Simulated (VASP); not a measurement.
Input of a VASP 6.6.1 run:

INCAR

```
SYSTEM = Si11GeS24
  PREC = Accurate
  ENCUT = 520
  EDIFF = 1E-6
  ISMEAR = -1
  SIGMA = 0.01
  LREAL = Auto
  LASPH = .TRUE.
  NELM = 100
  ALGO = Fast
  ISIF = 2
  LWAVE = .FALSE.
  LCHARG = .FALSE.
  GGA = PE
  NBANDS = 125
```

The input KPOINTS:

```
Automatic mesh
0
G
  3 3 2
  0 0 0
```

Contents of POSCAR:

```
Si11GeS24
1.0
   -2.7820000000      4.7725000000      8.3280000000
    5.5640000000     -9.5450000000      0.0000000000
    5.5640000000      9.5450000000     -5.5520000000
Ge Si S
1 11 24
Direct
    0.4990748021      0.2495352010     -0.0000072454
    0.5008375999      0.2504566495      0.4998418861
    0.8288925928      0.9144492542      0.0000126643
    0.8344492552      0.9172509138      0.5002428651
    0.1692199768      0.5846072768     -0.0000040052
    0.1675223777      0.5836980232      0.4999126159
    0.1590525358      0.0795307860      0.0000162440
    0.1675580264      0.0837865940      0.4999471407
    0.4990401850      0.7495217352      0.0000035619
    0.5009988424      0.7504497801      0.5001087877
    0.8390900603      0.4195378576     -0.0000172863
    0.8342537645      0.4171707972      0.4999416428
    0.1041838709      0.0983852427      0.1656673350
    0.1112370113      0.1017184430      0.6650900988
    0.4446586794      0.7687339250      0.1657345833
    0.4440407112      0.7679645050      0.6649191346
    0.7896284411      0.4419290027      0.1686243708
    0.7774599189      0.4348973983      0.6648671162
    0.5576712926      0.2328223764      0.3349250331
    0.5647655028      0.2352558603      0.8313465613
    0.8908358106      0.8994503872      0.3351810018
    0.8833188709      0.8953720601      0.8343627318
    0.2243910375      0.5659675986      0.3350123546
    0.2236876606      0.5654412806      0.8342670131
    0.3033430921      0.9866715585      0.4535664800
    0.2895321136      0.9761328003      0.9528205149
    0.6371404996      0.6536392954      0.4542230647
    0.6331352011      0.6508817627      0.9538539536
    0.9700597486      0.3200467919      0.4538001334
    0.9734711725      0.3210552607      0.9536641302
    0.3524549668      0.3448669400      0.0472027941
    0.3649078138      0.3474310706      0.5460005669
    0.6946741801      0.0130264240      0.0461600302
    0.6984675636      0.0141956454      0.5463301301
    0.0352313496      0.6832844980      0.0463067747
    0.0317134719      0.6808350037      0.5460752211
```

Potentials or basis: VASP PAW PBE potentials, release 64 (Ge_d, Si, S).

Run with:

```console
$ cat potpaw_PBE.64/Ge_d/POTCAR potpaw_PBE.64/Si/POTCAR potpaw_PBE.64/S/POTCAR > POTCAR
$ mpirun -np 1 vasp_std > vasp.out
```

Q: Predict the pressure.

A: 1.5 GPa.

Q: Predict the largest force.

A: 0.051 eV/Å.

Forces on the atoms (eV/Å):
```
Ge   0.000  0.000 -0.002
Si   0.001 -0.001 -0.001
Si   0.001 -0.001  0.009
Si  -0.001  0.001  0.001
Si   0.000  0.001 -0.009
Si   0.000  0.002  0.000
Si  -0.001  0.000 -0.002
Si  -0.001 -0.001 -0.002
Si  -0.001  0.000  0.002
Si   0.002  0.000  0.000
Si   0.000  0.000 -0.002
Si  -0.002  0.001  0.002
S   -0.035 -0.034 -0.006
S   -0.033 -0.032  0.003
S   -0.034 -0.036  0.003
S   -0.035 -0.033 -0.002
S   -0.035 -0.037  0.002
S   -0.033 -0.033  0.000
S    0.034  0.032  0.001
S    0.035  0.037  0.002
S    0.035  0.035 -0.002
S    0.035  0.034 -0.007
S    0.032  0.033  0.002
S    0.033  0.035  0.002
S    0.031 -0.035  0.002
S    0.035 -0.037 -0.001
S    0.035 -0.032  0.003
S    0.038 -0.034 -0.003
S    0.033 -0.034 -0.001
S    0.035 -0.035  0.007
S   -0.033  0.036  0.000
S   -0.033  0.035  0.001
S   -0.038  0.033 -0.004
S   -0.034  0.035 -0.002
S   -0.036  0.033  0.005
S   -0.033  0.033  0.001
```

Run time: the PBE single point behind this (36 atoms in its input) took 43 min on one MPI rank of Intel Xeon 6975P-C (Granite Rapids). The host was shared, so the time is rough.
